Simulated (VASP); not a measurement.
The cell holds one Mo (bcc) (110) slab, with vacuum along c, ions free to move until forces fall under 0.03 eV/Å, no reconstruction beyond this cell, dipole correction on.

Given:

```yaml
crystal:
  lattice:
    - [2.71352, 0.00000, 0.00000]
    - [-0.90451, 2.55833, 0.00000]
    - [0.00000, 0.00000, 25.99840]
  atoms:
    - { symbol: Mo, position: [0.50000, 0.50000, 0.33350] }
    - { symbol: Mo, position: [0.00000, 0.00000, 0.41432] }
    - { symbol: Mo, position: [0.50000, 0.50000, 0.50000] }
    - { symbol: Mo, position: [0.00000, 0.00000, 0.58568] }
    - { symbol: Mo, position: [0.50000, 0.50000, 0.66650] }
```

Calculation: PBEsol GGA, VASP's PBE PAW potentials (set 64) (plane waves; VASP). Settings: 400 eV cut-off, 11×11×1 Γ-centred mesh, first-order Methfessel-Paxton smearing of 0.10 eV, potentials Mo_sv.

```yaml
surface_energy: 3.09 J/m^2
work_function: 4.61 eV
band gap (on the k-mesh): none (metal, semimetal or under 0.01 eV)
```

Measured: work function 4.95 eV (computed value off by -0.34 eV), as given by Richard Tran et al., Surface Science (2019), arXiv:1902.07811.

The cell is a thin slab with vacuum, built from Mo (bcc): (110) face.
